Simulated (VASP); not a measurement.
# ScHg (Pm-3m) in VASP: a series of runs

Runs on ScHg. Level: PBEsol. Tasks: electric field gradients, single point.

Program: VASP 6.6.1. These are calculated values, not measurements. Logs are shortened: lines on timing, memory, paths and dates and some standing lists are left out, and cuts for length are marked.

### 1 The cell of the first run

The structure is cubic, space group Pm-3m (No. 221). The conventional cell has a = 3.548 Å, b = 3.548 Å, c = 3.548 Å, α = 90.00°, β = 90.00°, γ = 90.00°. Sc (site symmetry m-3m) has 8 Hg at 3.07 Å and 6 Sc at 3.55 Å within 4.0 Å. Within 4.0 Å of Hg (site symmetry m-3m) lie 8 Sc at 3.07 Å and 6 Hg at 3.55 Å.

### 2 Electric field gradients, PBEsol (22.34 Å³/atom)

INCAR

```
PREC = Accurate
ENCUT = 520
EDIFF = 1E-8
ISMEAR = -1
SIGMA = 0.08
LREAL = F
LASPH = T
NELM = 100
ALGO = Normal
ISIF = 2
LWAVE = F
LCHARG = F
GGA = PS
LEFG = T
NBANDS = 18
```

KPOINTS

```
regular mesh
0
Gamma
  12 12 12
```

POSCAR

```
ScHg
1.0
    3.5482526220      0.0000000000      0.0000000000
    0.0000000000      3.5482526220      0.0000000000
    0.0000000000      0.0000000000      3.5482526220
Sc Hg
1 1
Direct
    0.5000000000      0.5000000000      0.5000000000
    0.0000000000      0.0000000000      0.0000000000
```

Potentials or basis: VASP PAW PBE potentials, release 64 (Sc_sv, Hg).

Command:

```
> cat potpaw_PBE.64/Sc_sv/POTCAR potpaw_PBE.64/Hg/POTCAR > POTCAR
> mpirun -np 1 vasp_std > vasp.out
```

OUTCAR:

```text
PREC = Accurate
   ENCUT = 520
   EDIFF = 1E-8
   ISMEAR = -1
   LREAL = F
   LASPH = T
   NELM = 100
   ISIF = 2
   GGA = PS

 ion  position               nearest neighbor table
   1  0.500  0.500  0.500-   2 3.07   2 3.07   2 3.07   2 3.07   2 3.07   2 3.07   2 3.07   2 3.07

   2  0.000  0.000  0.000-   1 3.07   1 3.07   1 3.07   1 3.07   1 3.07   1 3.07   1 3.07   1 3.07

  LATTYP: Found a simple cubic cell.
 ALAT       =     3.5482526220

  Lattice vectors:

 A1 = (   3.5482526220,   0.0000000000,   0.0000000000)
 A2 = (   0.0000000000,   3.5482526220,   0.0000000000)
 A3 = (   0.0000000000,   0.0000000000,   3.5482526220)

Analysis of symmetry for initial positions (statically):
=====================================================================
 Subroutine PRICEL returns:
 Original cell was already a primitive cell.

 Routine SETGRP: Setting up the symmetry group for a
 simple cubic supercell.

 Subroutine GETGRP returns: Found 48 space group operations
 (whereof 48 operations were pure point group operations)
 out of a pool of 48 trial point group operations.

The static configuration has the point symmetry O_h .

Analysis of symmetry for dynamics (positions and initial velocities):
=====================================================================
 Subroutine PRICEL returns:
 Original cell was already a primitive cell.

 Routine SETGRP: Setting up the symmetry group for a
 simple cubic supercell.

 Subroutine GETGRP returns: Found 48 space group operations
 (whereof 48 operations were pure point group operations)
 out of a pool of 48 trial point group operations.

The dynamic configuration has the point symmetry O_h .

 Subroutine INISYM returns: Found 48 space group operations
 (whereof 48 operations are pure point group operations),
 and found     1 'primitive' translations

----------------------------------------------------------------------------------------

                                     Primitive cell

  volume of cell :      44.6728

  direct lattice vectors                    reciprocal lattice vectors
     3.548252622  0.000000000  0.000000000     0.281828862  0.000000000  0.000000000
     0.000000000  3.548252622  0.000000000     0.000000000  0.281828862  0.000000000
     0.000000000  0.000000000  3.548252622     0.000000000  0.000000000  0.281828862

  length of vectors
     3.548252622  3.548252622  3.548252622     0.281828862  0.281828862  0.281828862

  position of ions in fractional coordinates (direct lattice)
     0.500000000  0.500000000  0.500000000
     0.000000000  0.000000000  0.000000000

  ion indices of the primitive-cell ions
   primitive index   ion index
                 1           1
                 2           2

----------------------------------------------------------------------------------------

 KPOINTS: regular mesh

Automatic generation of k-mesh.
 Grid dimensions read from file:
 generate k-points for:   12   12   12

 Generating k-lattice:

  Cartesian coordinates                     Fractional coordinates (reciprocal lattice)
     0.023485739  0.000000000  0.000000000     0.083333333  0.000000000  0.000000000
     0.000000000  0.023485739  0.000000000     0.000000000  0.083333333  0.000000000
     0.000000000  0.000000000  0.023485739     0.000000000  0.000000000  0.083333333

  Length of vectors
     0.023485739  0.023485739  0.023485739

  Shift w.r.t. Gamma in fractional coordinates (k-lattice)
     0.000000000  0.000000000  0.000000000

 Subroutine IBZKPT returns following result:
 ===========================================

 Found     84 irreducible k-points:

 Following reciprocal coordinates:
            Coordinates               Weight
  0.000000  0.000000  0.000000      1.000000
  0.083333  0.000000  0.000000      6.000000
  0.166667  0.000000  0.000000      6.000000
  0.250000  0.000000  0.000000      6.000000
  0.333333  0.000000  0.000000      6.000000
  0.416667  0.000000  0.000000      6.000000
[... 16 lines left out ...]
  0.333333  0.333333  0.000000     12.000000
  0.416667  0.333333  0.000000     24.000000
 [... further k-points ...]
   k-points           NKPTS =     84   k-points in BZ     NKDIM =     84   number of bands    NBANDS=     18
   number of dos      NEDOS =    301   number of ions     NIONS =      2
   total plane-waves  NPLWV =  21952
   dimension x,y,z NGX =    28 NGY =   28 NGZ =   28
   dimension x,y,z NGXF=    56 NGYF=   56 NGZF=   56
   ions per type =               1   1
   NGX,Y,Z   is equivalent  to a cutoff of  13.12, 13.12, 13.12 a.u.
   NGXF,Y,Z  is equivalent  to a cutoff of  26.24, 26.24, 26.24 a.u.
 SYSTEM =  unknown system
   PREC   = accura    normal or accurate (medium, high low for compatibility)
   ISTART =      0    job   : 0-new  1-cont  2-samecut
   ICHARG =      2    charge: 1-file 2-atom 10-const
   ISPIN  =      1    spin polarized calculation?
   LNONCOLLINEAR =      F non collinear calculations
   LSORBIT =      F    spin-orbit coupling
   LASPH  =      T    aspherical Exc in radial PAW
   ENCUT  =  520.0 eV  38.22 Ry    6.18 a.u.   6.60  6.60  6.60*2*pi/ulx,y,z
   NELM   =    100;   NELMIN=  2; NELMDL= -5     # of ELM steps
   EDIFF  = 0.1E-07   stopping-criterion for ELM
   LREAL  =      F    real-space projection
   EDIFFG = 0.1E-06   stopping-criterion for IOM
   NSW    =      0    number of steps for IOM
   IBRION =     -1    ionic relax: 0-MD 1-quasi-New 2-CG
   NFREE  =      0    steps in history (QN), initial steepest desc. (CG)
   ISIF   =      2    stress and relaxation
   ISYM   =      2    0-nonsym 1-usesym 2-fastsym
   POTIM  = 0.5000    time-step for ionic-motion
   TEBEG  =    0.0;   TEEND  =   0.0 temperature during run
   PSTRESS=    0.0 pullay stress
   NELECT =      23.0000    total number of electrons
   NUPDOWN=      -1.0000    fix difference up-down
   EMIN   =  10.00;   EMAX   =-10.00  energy-range for DOS
   EFERMI =   0.00;   METHOD = LEGACY
   ISMEAR =    -1;   SIGMA  =   0.08  broadening in eV -4-tet -1-fermi 0-gaus
   EFERMI_NEDOS =   21; number of points for ismear=-14 and -15
   IALGO  =     38    algorithm
   IMIX   =      4    mixing-type and parameters
     AMIX     =   0.40;   BMIX     =  1.00
     AMIX_MAG =   1.60;   BMIX_MAG =  1.00
  volume/ion in A,a.u.               =      22.34       150.73
  Fermi-wavevector in a.u.,A,eV,Ry     =   1.312108  2.479525 23.424162  1.721627
  Thomas-Fermi vector in A             =   2.442523
   LORBIT       =      0    0 simple, 1 ext, 2 COOP (PROOUT), +10 PAW based schemes
   GGA     = PS    functional components
   LHFCALC =     F    Hartree Fock is set to
   AEXX    =    0.0000 exact exchange contribution
   IVDW    =     0    specifies the selected vdW correction
   LEPSILON=     F    determine dielectric tensor
   LRPA    =     F    only Hartree local field effects (RPA)
 non-spin polarized calculation
  energy-cutoff  :      520.00
  volume of cell :       44.67
 maximum number of plane-waves:      1228
 NGX is ok and might be reduce to    28
   NGX = 13   NGY = 13   NGZ = 13

 number of electron      23.0000012 magnetization

 Free energy of the ion-electron system (eV)
  ---------------------------------------------------
  ext. energy  EPLUGINS =         0.00000000
  ---------------------------------------------------
  free energy    TOTEN  =        -8.23167746 eV

  energy without entropy =       -8.18578546  energy(sigma->0) =       -8.20873146

 E-fermi :   3.9908     XC(G=0): -10.8903

 val. band max:        3.9861738770   @ k =   0.4167   0.2500   0.1667
 cond. band min:       4.0016226199   @ k =   0.5000   0.2500   0.1667
 fundamental gap:      0.0154487429
 Fermi energy:         3.9907757538

 k-point     1 :       0.0000    0.0000    0.0000
  band No.  band energies     occupation
      1     -46.0306      2.00000
      2     -24.6862      2.00000
      3     -24.6862      2.00000
      4     -24.6862      2.00000
      5      -4.3081      2.00000
      6      -3.7652      2.00000
[... 10 lines left out ...]
     17       8.7301      0.00000
     18       8.7301      0.00000
[... 463 lines left out ...]
 k-point    24 :       0.4167    0.3333    0.0000
  band No.  band energies     occupation
      1     -46.0188      2.00000
      2     -24.7684      2.00000
      3     -24.7488      2.00000
      4     -24.6728      2.00000
      5      -3.6834      2.00000
      6      -3.5968      2.00000
[... 10 lines left out ...]
     17       8.2823      0.00000
     18      10.4859      0.00000

 [... further k-points ...]

------------------------ aborting loop because EDIFF is reached ----------------------------------------

  FORCE on cell =-STRESS in cart. coord.  units (eV):
  Direction    XX          YY          ZZ          XY          YZ          ZX
  --------------------------------------------------------------------------------------
  -------------------------------------------------------------------------------------
  Total       -1.4037220     -1.4037220     -1.4037220      0.0000000      0.0000000     -0.0000000
  in kB      -50.3440418    -50.3440418    -50.3440418      0.0000000      0.0000000     -0.0000000
  external PRESSURE =     -50.3440418 kB  Pullay stress =       0.0000000 kB

 VOLUME and BASIS-vectors are now :
 -----------------------------------------------------------------------------
  energy-cutoff  :      520.00
  volume of cell :       44.67
      direct lattice vectors                 reciprocal lattice vectors
     3.548252622  0.000000000  0.000000000     0.281828862  0.000000000  0.000000000
     0.000000000  3.548252622  0.000000000     0.000000000  0.281828862  0.000000000
     0.000000000  0.000000000  3.548252622     0.000000000  0.000000000  0.281828862

 POSITION                                       TOTAL-FORCE (eV/Angst)
 -----------------------------------------------------------------------------------
      1.77413      1.77413      1.77413         0.000000      0.000000      0.000000
      0.00000      0.00000      0.00000         0.000000      0.000000      0.000000
 -----------------------------------------------------------------------------------
    total drift:                                0.000000      0.000000      0.000000

  FREE ENERGIE OF THE ION-ELECTRON SYSTEM (eV)
  ---------------------------------------------------
  free  energy   TOTEN  =        -8.2316774629 eV

  energy  without entropy=       -8.1857854625  energy(sigma->0) =       -8.20873146

 Electric field gradients (V/A^2)
---------------------------------------------------------------------
 ion       V_xx      V_yy      V_zz      V_xy      V_xz      V_yz
---------------------------------------------------------------------
   1       0.000     0.000    -0.000     0.000    -0.000     0.000
   2      -0.000    -0.000     0.000    -0.000    -0.000    -0.000
---------------------------------------------------------------------

 Electric field gradients after diagonalization (V/A^2)
 (convention: |V_zz| > |V_xx| > |V_yy|)
----------------------------------------------------------------------
 ion       V_xx      V_yy      V_zz     asymmetry (V_yy - V_xx)/ V_zz
----------------------------------------------------------------------
   1       0.000     0.000    -0.000       0.340
   2      -0.000    -0.000     0.000       0.053
----------------------------------------------------------------------

           NMR quadrupolar parameters

 Cq : quadrupolar parameter    Cq=e*Q*V_zz/h
 eta: asymmetry parameters     (V_yy - V_xx)/ V_zz
 Q  : nuclear electric quadrupole moment in mb (millibarn)
----------------------------------------------------------------------
 ion       Cq(MHz)       eta       Q (mb)
----------------------------------------------------------------------
   1      -0.000       0.340       1.000
   2       0.000       0.053       1.000
----------------------------------------------------------------------
```

It took 1.8 min on 1 thread of Intel Xeon 8259CL, shared host; peak memory 0.21 GiB.

What came out:

```
Free energy                             : -8.2317 eV
Pressure                                : -5.0 GPa
Band gap on the k mesh                  : zero (an odd number of electrons rules out a gap without spin polarisation)
Largest electric field gradient by atom : under 0.05 V/Å² on every atom
```

Caveat: the cell stands under tension; the PAW data sets were made with another functional, which shifts forces and pressure a little; spin-orbit coupling is left out, which moves the levels of the heavy elements.

### 3 Single point, PBEsol

This run uses another cell than the first one, of 21.07 Å³/atom.

POSCAR

```
ScHg
1.0
    3.4800000000      0.0000000000      0.0000000000
    0.0000000000      3.4800000000      0.0000000000
    0.0000000000      0.0000000000      3.4800000000
Sc Hg
1 1
Direct
    0.5000000000      0.5000000000      0.5000000000
    0.0000000000      0.0000000000      0.0000000000
```

INCAR.step1

```
SYSTEM = ScHg
PREC     = Accurate       ! precision mode
ENCUT    = 520            ! plane-wave cutoff, eV
EDIFF    = 1E-6           ! SCF threshold, eV
ISMEAR   = -1             ! smearing method
SIGMA    = 0.08           ! smearing width, eV
LREAL    = .FALSE.        ! projectors in reciprocal space
LASPH    = .TRUE.         ! aspherical terms in the spheres
NELM     = 80             ! most SCF steps
ALGO     = Normal         ! electronic algorithm
ISIF     = 2              ! what is computed and relaxed
LWAVE    = .FALSE.        ! write WAVECAR
LCHARG   = .TRUE.         ! write CHGCAR
LMAXMIX  = 4              ! l up to which the mixer works
GGA      = PS             ! functional
NBANDS   = 18             ! bands
```

KPOINTS.step1

```
Automatic mesh
0
G
  12 12 12
  0 0 0
```

INCAR.step2

```
SYSTEM = ScHg
PREC     = Accurate       ! precision mode
ENCUT    = 520            ! plane-wave cutoff, eV
EDIFF    = 1E-6           ! SCF threshold, eV
ISMEAR   = -5             ! smearing method
SIGMA    = 0.08           ! smearing width, eV
LREAL    = .FALSE.        ! projectors in reciprocal space
LASPH    = .TRUE.         ! aspherical terms in the spheres
NELM     = 80             ! most SCF steps
ALGO     = Normal         ! electronic algorithm
ISIF     = 2              ! what is computed and relaxed
LWAVE    = .FALSE.        ! write WAVECAR
LCHARG   = .FALSE.        ! write CHGCAR
LMAXMIX  = 4              ! l up to which the mixer works
GGA      = PS             ! functional
LORBIT   = 11             ! projections on sites
NEDOS    = 2001           ! points of the DOS
ICHARG   = 11             ! starting density
```

KPOINTS.step2

```
Automatic mesh
0
G
  18 18 18
  0 0 0
```

Potentials or basis: VASP PAW PBE potentials, release 64 (Sc_sv, Hg).

Command:

```
> cat potpaw_PBE.64/Sc_sv/POTCAR potpaw_PBE.64/Hg/POTCAR > POTCAR
> cp INCAR.step1 INCAR
> cp KPOINTS.step1 KPOINTS
> mpirun -np 1 vasp_std > vasp.out
> cp INCAR.step2 INCAR
> cp KPOINTS.step2 KPOINTS
> mpirun -np 1 vasp_std > vasp.out
```

Run time: 3.1 min. Hardware: 1 thread of Intel Xeon 8259CL, shared host; peak memory 0.28 GiB.

It converged, with:

```yaml
Valence_electrons_inside_the_program's_atomic_spheres: Sc 9.31; Hg 10.64
```

Levels at points of the mesh, in eV from the Fermi level:
```csv
k point,band 10,band 11,band 12,band 13,band 14,band 15
"(0.00, 0.00, 0.00)",-7.18,0.30,0.30,2.46,2.46,2.46
"(0.50, 0.00, 0.00)",-5.09,-3.91,-0.04,0.78,0.78,2.25
"(0.50, 0.50, 0.00)",-4.10,-1.02,-1.02,0.56,2.05,2.05
"(0.50, 0.50, 0.50)",-1.81,-1.81,-1.81,-0.91,3.00,3.00
```

Caveat: the PAW data sets were made with another functional, which shifts forces and pressure a little; spin-orbit coupling is left out, which moves the levels of the heavy elements.
